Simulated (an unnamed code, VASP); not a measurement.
## ZnSe (F-43m): VASP beside the unnamed code

Aim: how closely do two programs agree when they are given the same cell, functional and k mesh? The cell is taken from a series of runs on this material, whose earlier steps may have relaxed, scaled, displaced or heated it; both programs get it as it stands.

Method: plane waves, with VASP 6.6.1 beside it; r2SCAN, in the unnamed code.

## 1. Set-up

It takes space group F-43m (No. 216, cubic). Conventional cell: a = 5.665 Å, b = 5.665 Å, c = 5.665 Å, α = 90.00°, β = 90.00°, γ = 90.00°. Zn has 4 Se at 2.45 Å nearest. Se has 4 Zn at 2.45 Å nearest. Farther neighbours and most contacts between anions are not listed. That group holds within 0.01 Å; judged at 0.001 Å it is R3m (No. 160).

As a file:

```cif
data_structure
_symmetry_space_group_name_H-M 'F-43m'
_symmetry_Int_Tables_number 216
_cell_length_a 5.6649
_cell_length_b 5.6649
_cell_length_c 5.6649
_cell_angle_alpha 90.000
_cell_angle_beta 90.000
_cell_angle_gamma 90.000
_cell_volume 181.79
loop_
_atom_site_label
_atom_site_type_symbol
_atom_site_symmetry_multiplicity
_atom_site_Wyckoff_symbol
_atom_site_fract_x
_atom_site_fract_y
_atom_site_fract_z
_atom_site_occupancy
Zn1 Zn 4 a 0.50000 0.50000 0.00000 1
Se1 Se 4 d 0.75000 0.25000 0.25000 1
```

## 2. The unnamed code: single point, r2SCAN

The unnamed code runs on its PAW soft_1 files.

A single point takes one fixed geometry, so differences don't come from the geometry; what else differs is listed under the comparison.

Contents of input.yaml:

```yaml
crystal:
  lattice:
    - [0.0, 2.8324425, 2.8324425]
    - [2.8324425, 0.0, 2.8324425]
    - [2.8324425, 2.8324425, 0.0]
  atoms:
    - { symbol: Zn, position: [0.0002183279980134, 0.0002183279980134, 0.0002183279980134] }
    - { symbol: Se, position: [0.249781672002, 0.249781672002, 0.249781672002] }
basis:
  ecutwfc: 500.0
  ecutrho_ratio: 4
  xc_grid: 2
  fft_grid_basis: typed
  precision: f64
kpoints:
  mp_grid: { grid: [6, 6, 6], shift: [0.5, 0.5, 0.5] }
  band_path: { path: [VBM, CBM], npoints: 1 }
hamiltonian:
  xc: r2scan
  pseudopotentials:
    kind: paw
    paw:
      folder: soft_1
      Zn: "soft_1/Zn.paw"
      Se: "soft_1/Se.paw"
scf:
  max_iter: 60
  self_checks: high
  occupations: { method: fermi_dirac, width: 0.01 }
output:
  forces: true
checkpoint:
  write: "../host.point.run"
  compress: false
  write_wavefunctions: true
  write_every: 100000
```

Run with:

```
dft run input.yaml --threads 32 --pin off --max-ram 56524MiB --backend cuda --events-out ev --progress --plain --runs-dir out --max-vram 78GiB
```

What it wrote:

```text
Engine: dft, aarch64-unknown-linux-gnu
[...]
Pseudopotential: Zn, paw, valence charge 12, recommended cutoff 500 eV (meta_gga), soft_1/Zn.paw
Pseudopotential: Se, paw, valence charge 16, recommended cutoff 500 eV (meta_gga), soft_1/Se.paw
Functional definition: r2SCAN
[...]
Crystal: 2 atoms, lattice volume = 45.448 Å³
Basis set: ecut = 500 eV, 1139 PW (Γ), exchange–correlation on 60×60×60 points (8 copies of the dense FFT grid, shifted against one another)
Bands: 18, of which v1, the nominal top of the filled ones, is band 14 counted from 1 (13 counted from 0)
[...]
Space group: R3m (ITA 160), of the structure as read, at distance tolerance 3.6e-5 Å
k-points: 28 of 216 (time reversal used)
[...]
Functional: x = r2scan, c = r2scan; τ floored in thin density (d = 2e-4 eV/Å³)
[...]
SCF iter   2: F=—  HF=-8805.594669 eV  |F-HF|=—  |Δ(HF+E_count)|=   2.46e-1  Δρ=2.33e-2  dr2=1.70e-1  dr2_τ=2.81e-3  ethr=3.10e-3  ⟨swp⟩=3.0  Hψ=1164  notcnv=0
[...]
SCF iter   7: F=—  HF=-8805.515855 eV  |F-HF|=—  |Δ(HF+E_count)|=   6.17e-7  Δρ=3.75e-5  dr2=4.60e-7  dr2_τ=1.86e-9  ethr=1.25e-8  ⟨swp⟩=2.0  Hψ=896  notcnv=0
SCF iter   8: F=-8805.515855 eV  HF=-8805.515855 eV  |F-HF|=2.49e-8  |Δ(HF+E_count)|=   1.49e-7  Δρ=1.20e-5  dr2=3.17e-8  dr2_τ=8.79e-11  ethr=3.57e-10  ⟨swp⟩=6.0  Hψ=2672  notcnv=0
SCF 1 converged in 8 iterations: F = -8805.515855 eV  dr2 = 3.17e-8
[...]
SCF converged after 8 iterations
Free energy (F): -8805.515855 eV
[...]
Fermi energy:    7.419270 eV
--- Per-component energies (eV) ---
[...]
--- Forces (eV/Å), atoms counted from 1 ---
[...]
--- Band table (eV; the first three rows and the last of 28) ---
[...]
```

Run time: 1.9 s. Hardware: 1 × NVIDIA GB200 (shared by up to 2 runs) with 32 threads of Arm Neoverse V2, shared host; peak memory 1.1 GiB.

## 3. VASP: single point, r2SCAN

The same cell, functional, mesh and smearing now go to VASP, with its own data sets.

Lines of VASP's logs that name or quote its potential files are left out.

Contents of INCAR:

```
SYSTEM = ZnSe
PREC = Accurate
ENCUT = 440
EDIFF = 1E-06
NELM = 120
ISMEAR = -1
SIGMA = 0.01
LREAL = .FALSE.
ALGO = Normal
METAGGA = R2SCAN
LASPH = .TRUE.
NBANDS = 15
LORBIT = 11
LWAVE = .FALSE.
LCHARG = .FALSE.
ISIF = 2
ISYM = 2
GGA_COMPAT = .FALSE.
EFERMI = MIDGAP
LMIXTAU = .TRUE.
```

Contents of POSCAR:

```
ZnSe
1.0
    0.0000000000      2.8324425000      2.8324425000
    2.8324425000      0.0000000000      2.8324425000
    2.8324425000      2.8324425000      0.0000000000
Zn Se
1 1
Direct
    0.0002183280      0.0002183280      0.0002183280
    0.2497816720      0.2497816720      0.2497816720
```

Contents of KPOINTS:

```
Points of the shifted mesh
216
Reciprocal
 0.0833333333  0.0833333333  0.0833333333 1
 0.0833333333  0.0833333333  0.2500000000 1
 0.0833333333  0.0833333333  0.4166666667 1
 0.0833333333  0.0833333333  0.5833333333 1
 0.0833333333  0.0833333333  0.7500000000 1
 0.0833333333  0.0833333333  0.9166666667 1
 0.0833333333  0.2500000000  0.0833333333 1
 0.0833333333  0.2500000000  0.2500000000 1
 0.0833333333  0.2500000000  0.4166666667 1
 0.0833333333  0.2500000000  0.5833333333 1
 0.0833333333  0.2500000000  0.7500000000 1
 0.0833333333  0.2500000000  0.9166666667 1
 0.0833333333  0.4166666667  0.0833333333 1
 0.0833333333  0.4166666667  0.2500000000 1
 0.0833333333  0.4166666667  0.4166666667 1
 0.0833333333  0.4166666667  0.5833333333 1
 0.0833333333  0.4166666667  0.7500000000 1
 0.0833333333  0.4166666667  0.9166666667 1
 0.0833333333  0.5833333333  0.0833333333 1
 0.0833333333  0.5833333333  0.2500000000 1
 0.0833333333  0.5833333333  0.4166666667 1
 0.0833333333  0.5833333333  0.5833333333 1
 0.0833333333  0.5833333333  0.7500000000 1
 0.0833333333  0.5833333333  0.9166666667 1
 0.0833333333  0.7500000000  0.0833333333 1
 0.0833333333  0.7500000000  0.2500000000 1
 0.0833333333  0.7500000000  0.4166666667 1
 0.0833333333  0.7500000000  0.5833333333 1
 0.0833333333  0.7500000000  0.7500000000 1
 0.0833333333  0.7500000000  0.9166666667 1
 0.0833333333  0.9166666667  0.0833333333 1
 0.0833333333  0.9166666667  0.2500000000 1
 0.0833333333  0.9166666667  0.4166666667 1
 0.0833333333  0.9166666667  0.5833333333 1
 0.0833333333  0.9166666667  0.7500000000 1
 0.0833333333  0.9166666667  0.9166666667 1
 0.2500000000  0.0833333333  0.0833333333 1
 0.2500000000  0.0833333333  0.2500000000 1
 0.2500000000  0.0833333333  0.4166666667 1
 0.2500000000  0.0833333333  0.5833333333 1
 0.2500000000  0.0833333333  0.7500000000 1
 0.2500000000  0.0833333333  0.9166666667 1
 0.2500000000  0.2500000000  0.0833333333 1
 0.2500000000  0.2500000000  0.2500000000 1
 0.2500000000  0.2500000000  0.4166666667 1
 0.2500000000  0.2500000000  0.5833333333 1
 0.2500000000  0.2500000000  0.7500000000 1
 0.2500000000  0.2500000000  0.9166666667 1
 0.2500000000  0.4166666667  0.0833333333 1
 0.2500000000  0.4166666667  0.2500000000 1
 0.2500000000  0.4166666667  0.4166666667 1
 0.2500000000  0.4166666667  0.5833333333 1
 0.2500000000  0.4166666667  0.7500000000 1
 0.2500000000  0.4166666667  0.9166666667 1
 0.2500000000  0.5833333333  0.0833333333 1
 0.2500000000  0.5833333333  0.2500000000 1
 0.2500000000  0.5833333333  0.4166666667 1
 0.2500000000  0.5833333333  0.5833333333 1
 0.2500000000  0.5833333333  0.7500000000 1
 0.2500000000  0.5833333333  0.9166666667 1
 0.2500000000  0.7500000000  0.0833333333 1
 0.2500000000  0.7500000000  0.2500000000 1
 0.2500000000  0.7500000000  0.4166666667 1
 0.2500000000  0.7500000000  0.5833333333 1
 0.2500000000  0.7500000000  0.7500000000 1
 0.2500000000  0.7500000000  0.9166666667 1
 0.2500000000  0.9166666667  0.0833333333 1
 0.2500000000  0.9166666667  0.2500000000 1
 0.2500000000  0.9166666667  0.4166666667 1
 0.2500000000  0.9166666667  0.5833333333 1
 0.2500000000  0.9166666667  0.7500000000 1
 0.2500000000  0.9166666667  0.9166666667 1
 0.4166666667  0.0833333333  0.0833333333 1
 0.4166666667  0.0833333333  0.2500000000 1
 0.4166666667  0.0833333333  0.4166666667 1
 0.4166666667  0.0833333333  0.5833333333 1
 0.4166666667  0.0833333333  0.7500000000 1
 0.4166666667  0.0833333333  0.9166666667 1
 0.4166666667  0.2500000000  0.0833333333 1
 0.4166666667  0.2500000000  0.2500000000 1
 0.4166666667  0.2500000000  0.4166666667 1
 0.4166666667  0.2500000000  0.5833333333 1
 0.4166666667  0.2500000000  0.7500000000 1
 0.4166666667  0.2500000000  0.9166666667 1
 0.4166666667  0.4166666667  0.0833333333 1
 0.4166666667  0.4166666667  0.2500000000 1
 0.4166666667  0.4166666667  0.4166666667 1
 0.4166666667  0.4166666667  0.5833333333 1
 0.4166666667  0.4166666667  0.7500000000 1
 0.4166666667  0.4166666667  0.9166666667 1
 0.4166666667  0.5833333333  0.0833333333 1
 0.4166666667  0.5833333333  0.2500000000 1
 0.4166666667  0.5833333333  0.4166666667 1
 0.4166666667  0.5833333333  0.5833333333 1
 0.4166666667  0.5833333333  0.7500000000 1
 0.4166666667  0.5833333333  0.9166666667 1
 0.4166666667  0.7500000000  0.0833333333 1
 0.4166666667  0.7500000000  0.2500000000 1
 0.4166666667  0.7500000000  0.4166666667 1
 0.4166666667  0.7500000000  0.5833333333 1
 0.4166666667  0.7500000000  0.7500000000 1
 0.4166666667  0.7500000000  0.9166666667 1
 0.4166666667  0.9166666667  0.0833333333 1
 0.4166666667  0.9166666667  0.2500000000 1
 0.4166666667  0.9166666667  0.4166666667 1
 0.4166666667  0.9166666667  0.5833333333 1
 0.4166666667  0.9166666667  0.7500000000 1
 0.4166666667  0.9166666667  0.9166666667 1
 0.5833333333  0.0833333333  0.0833333333 1
 0.5833333333  0.0833333333  0.2500000000 1
 0.5833333333  0.0833333333  0.4166666667 1
 0.5833333333  0.0833333333  0.5833333333 1
 0.5833333333  0.0833333333  0.7500000000 1
 0.5833333333  0.0833333333  0.9166666667 1
 0.5833333333  0.2500000000  0.0833333333 1
 0.5833333333  0.2500000000  0.2500000000 1
 0.5833333333  0.2500000000  0.4166666667 1
 0.5833333333  0.2500000000  0.5833333333 1
 0.5833333333  0.2500000000  0.7500000000 1
 0.5833333333  0.2500000000  0.9166666667 1
 0.5833333333  0.4166666667  0.0833333333 1
 0.5833333333  0.4166666667  0.2500000000 1
 0.5833333333  0.4166666667  0.4166666667 1
 0.5833333333  0.4166666667  0.5833333333 1
 0.5833333333  0.4166666667  0.7500000000 1
 0.5833333333  0.4166666667  0.9166666667 1
 0.5833333333  0.5833333333  0.0833333333 1
 0.5833333333  0.5833333333  0.2500000000 1
 0.5833333333  0.5833333333  0.4166666667 1
 0.5833333333  0.5833333333  0.5833333333 1
 0.5833333333  0.5833333333  0.7500000000 1
 0.5833333333  0.5833333333  0.9166666667 1
 0.5833333333  0.7500000000  0.0833333333 1
 0.5833333333  0.7500000000  0.2500000000 1
 0.5833333333  0.7500000000  0.4166666667 1
 0.5833333333  0.7500000000  0.5833333333 1
 0.5833333333  0.7500000000  0.7500000000 1
 0.5833333333  0.7500000000  0.9166666667 1
 0.5833333333  0.9166666667  0.0833333333 1
 0.5833333333  0.9166666667  0.2500000000 1
 0.5833333333  0.9166666667  0.4166666667 1
 0.5833333333  0.9166666667  0.5833333333 1
 0.5833333333  0.9166666667  0.7500000000 1
 0.5833333333  0.9166666667  0.9166666667 1
 0.7500000000  0.0833333333  0.0833333333 1
 0.7500000000  0.0833333333  0.2500000000 1
 0.7500000000  0.0833333333  0.4166666667 1
 0.7500000000  0.0833333333  0.5833333333 1
 0.7500000000  0.0833333333  0.7500000000 1
 0.7500000000  0.0833333333  0.9166666667 1
 0.7500000000  0.2500000000  0.0833333333 1
 0.7500000000  0.2500000000  0.2500000000 1
 0.7500000000  0.2500000000  0.4166666667 1
 0.7500000000  0.2500000000  0.5833333333 1
 0.7500000000  0.2500000000  0.7500000000 1
 0.7500000000  0.2500000000  0.9166666667 1
 0.7500000000  0.4166666667  0.0833333333 1
 0.7500000000  0.4166666667  0.2500000000 1
 0.7500000000  0.4166666667  0.4166666667 1
 0.7500000000  0.4166666667  0.5833333333 1
 0.7500000000  0.4166666667  0.7500000000 1
 0.7500000000  0.4166666667  0.9166666667 1
 0.7500000000  0.5833333333  0.0833333333 1
 0.7500000000  0.5833333333  0.2500000000 1
 0.7500000000  0.5833333333  0.4166666667 1
 0.7500000000  0.5833333333  0.5833333333 1
 0.7500000000  0.5833333333  0.7500000000 1
 0.7500000000  0.5833333333  0.9166666667 1
 0.7500000000  0.7500000000  0.0833333333 1
 0.7500000000  0.7500000000  0.2500000000 1
 0.7500000000  0.7500000000  0.4166666667 1
 0.7500000000  0.7500000000  0.5833333333 1
 0.7500000000  0.7500000000  0.7500000000 1
 0.7500000000  0.7500000000  0.9166666667 1
 0.7500000000  0.9166666667  0.0833333333 1
 0.7500000000  0.9166666667  0.2500000000 1
 0.7500000000  0.9166666667  0.4166666667 1
 0.7500000000  0.9166666667  0.5833333333 1
 0.7500000000  0.9166666667  0.7500000000 1
 0.7500000000  0.9166666667  0.9166666667 1
 0.9166666667  0.0833333333  0.0833333333 1
 0.9166666667  0.0833333333  0.2500000000 1
 0.9166666667  0.0833333333  0.4166666667 1
 0.9166666667  0.0833333333  0.5833333333 1
 0.9166666667  0.0833333333  0.7500000000 1
 0.9166666667  0.0833333333  0.9166666667 1
 0.9166666667  0.2500000000  0.0833333333 1
 0.9166666667  0.2500000000  0.2500000000 1
 0.9166666667  0.2500000000  0.4166666667 1
 0.9166666667  0.2500000000  0.5833333333 1
 0.9166666667  0.2500000000  0.7500000000 1
 0.9166666667  0.2500000000  0.9166666667 1
 0.9166666667  0.4166666667  0.0833333333 1
 0.9166666667  0.4166666667  0.2500000000 1
 0.9166666667  0.4166666667  0.4166666667 1
 0.9166666667  0.4166666667  0.5833333333 1
 0.9166666667  0.4166666667  0.7500000000 1
 0.9166666667  0.4166666667  0.9166666667 1
 0.9166666667  0.5833333333  0.0833333333 1
 0.9166666667  0.5833333333  0.2500000000 1
 0.9166666667  0.5833333333  0.4166666667 1
 0.9166666667  0.5833333333  0.5833333333 1
 0.9166666667  0.5833333333  0.7500000000 1
 0.9166666667  0.5833333333  0.9166666667 1
 0.9166666667  0.7500000000  0.0833333333 1
 0.9166666667  0.7500000000  0.2500000000 1
 0.9166666667  0.7500000000  0.4166666667 1
 0.9166666667  0.7500000000  0.5833333333 1
 0.9166666667  0.7500000000  0.7500000000 1
 0.9166666667  0.7500000000  0.9166666667 1
 0.9166666667  0.9166666667  0.0833333333 1
 0.9166666667  0.9166666667  0.2500000000 1
 0.9166666667  0.9166666667  0.4166666667 1
 0.9166666667  0.9166666667  0.5833333333 1
 0.9166666667  0.9166666667  0.7500000000 1
 0.9166666667  0.9166666667  0.9166666667 1
```

PAW data sets: Zn and Se (PBE family, release 64).

Run with:

```
mpirun -np 1 vasp_std
```

What it wrote:

```text
[banner, memory and clock lines left out]
running    1 mpi-ranks, on    1 nodes
 distrk:  each k-point on    1 cores,    1 groups
 distr:  one band on    1 cores,    1 groups

 POSCAR found type information on POSCAR ZnSe
 POSCAR found :  2 types and       2 ions
|                                                                             |
|               ----> ADVICE to this user running VASP <----                  |
|                                                                             |
|     You enforced a specific xc type in the INCAR file but a different       |
|     [... a line on the potential file left out ...]
|     I HOPE YOU KNOW WHAT YOU ARE DOING!                                     |
|                                                                             |

 LDA part: xc-table for (None), standard interpolation
 POSCAR, INCAR and KPOINTS ok, starting setup
 FFT: planning ... GRIDC
 FFT: planning ... GRID_SOFT
 FFT: planning ... GRID
 WAVECAR not read
 entering main loop
       N       E                     dE             d eps       ncg     rms          rms(c)
DAV:   1     0.625184777650E+02    0.62518E+02   -0.82566E+03  6488   0.125E+03
DAV:   2    -0.224700496233E+02   -0.84989E+02   -0.80593E+02  7243   0.247E+02
DAV:   3    -0.276474047684E+02   -0.51774E+01   -0.51586E+01  7831   0.629E+01
DAV:   4    -0.276863157071E+02   -0.38911E-01   -0.38906E-01  7852   0.589E+00
DAV:   5    -0.276864828913E+02   -0.16718E-03   -0.16718E-03  8083   0.346E-01    0.503E+00
DAV:   6    -0.248591730588E+02    0.28273E+01   -0.16010E+00  7124   0.364E+01    0.486E+00
DAV:   7    -0.248221816390E+02    0.36991E-01   -0.43534E-01  6739   0.120E+01    0.217E+00
DAV:   8    -0.248652216744E+02   -0.43040E-01   -0.15388E-01  6480   0.378E+00    0.597E-01
DAV:   9    -0.248355644322E+02    0.29657E-01   -0.15153E-01  6480   0.331E+00    0.255E-01
DAV:  10    -0.249040897559E+02   -0.68525E-01   -0.49203E-02  6480   0.187E+00    0.102E-01
DAV:  11    -0.249057920818E+02   -0.17023E-02   -0.14630E-03  8468   0.410E-01    0.630E-02
DAV:  12    -0.249052669010E+02    0.52518E-03   -0.43360E-04  6746   0.257E-01    0.276E-02
DAV:  13    -0.249058137517E+02   -0.54685E-03   -0.45980E-04  6662   0.227E-01    0.107E-02
DAV:  14    -0.249058514893E+02   -0.37738E-04   -0.40843E-05  7110   0.634E-02    0.477E-03
DAV:  15    -0.249058573636E+02   -0.58743E-05   -0.50359E-06  8713   0.460E-02    0.318E-03
DAV:  16    -0.249058606240E+02   -0.32605E-05   -0.16254E-06  6266   0.163E-02    0.270E-03
DAV:  17    -0.249058607138E+02   -0.89811E-07   -0.39409E-07  4843   0.102E-02
   1 F= -.24905861E+02 E0= -.24905861E+02  d E =0.000000E+00
```

(Continued in part 2 of 2.)

[Lines on the potential files, build, host, timing and source positions are cut from VASP's logs without a mark.]

[Logs are printed without paths, hosts, clocks, repeated set-up lines and the standing remarks that a program may print on its own settings, such as how far it seeks lower states.]

[Hosts, paths, dates, database ids (printed as entryN), source tags and the programs' standing remarks are cut or masked in the printed files.]

[VASP runs that did not converge can be left out without a line of their own.]
